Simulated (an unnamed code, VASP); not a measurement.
## One calculation of MnHg, two programs

```
Mn Hg
1.0
     3.32426    0.00000    0.00000
     0.00000    3.32426    0.00000
     0.00000    0.00000    3.32426
Mn Hg
1 1
Cartesian
  1.6621 1.6621 1.6621
  0.0000 0.0000 0.0000
```

Alike in both runs: task single point; functional LDA; k mesh 12 × 12 × 12; occupations gaussian, width 0.1 eV; collinear spin.

|  | VASP | unnamed code |
| --- | --- | --- |
| version | VASP 6.6.1 | unnamed code |
| potentials or method | VASP PAW LDA potentials, release 64 (Mn_pv, Hg), cutoff 520 eV | scalar-relativistic, plane waves, PAW |
| valence electrons in the cell | 25 | 35 |

|  | VASP | unnamed code | unnamed code less VASP |
| --- | --- | --- | --- |
| gap on the k mesh at the Fermi level (eV) | none | none | - |
| pressure (GPa) | -10.4 | -10.1 | +0.26 |
| net moment per atom (μB) | 1.87 | 1.91 | +0.049 |
| size of the moment on the site where the two differ most (μB) | 3.63 | 3.78 | +0.144 |

LDA's correlation is that of Perdew and Zunger in VASP and of Perdew and Wang (1992) in the unnamed code. Site moments also hang on the region over which each program counts them. A gap of «none» marks a metal or a gap that the smearing closes. VASP's potentials hold 25 valence electrons a cell and the unnamed code's 35, so a difference there can come from the potentials and not from the codes.

Neither program's run includes spin-orbit coupling.

Time and hardware:

|  | VASP | unnamed code |
| --- | --- | --- |
| wall time | not given | 71 s |
| run on | 1 core | 1 thread |
| processor | AMD EPYC 7R13 (Zen 3) | Intel Xeon at 2.5 GHz (Skylake/Cascade Lake) |
| launch command | `mpirun -np 1 vasp_std > vasp.out` | `dft run input.yaml --threads 1 --pin off --max-ram 2560MiB --backend cpu --events-out ev --progress --plain --runs-dir out` |

Each run was timed once on a shared host, so it is rough. A run may also have computed things that aren't shown. The unnamed code was a development build.
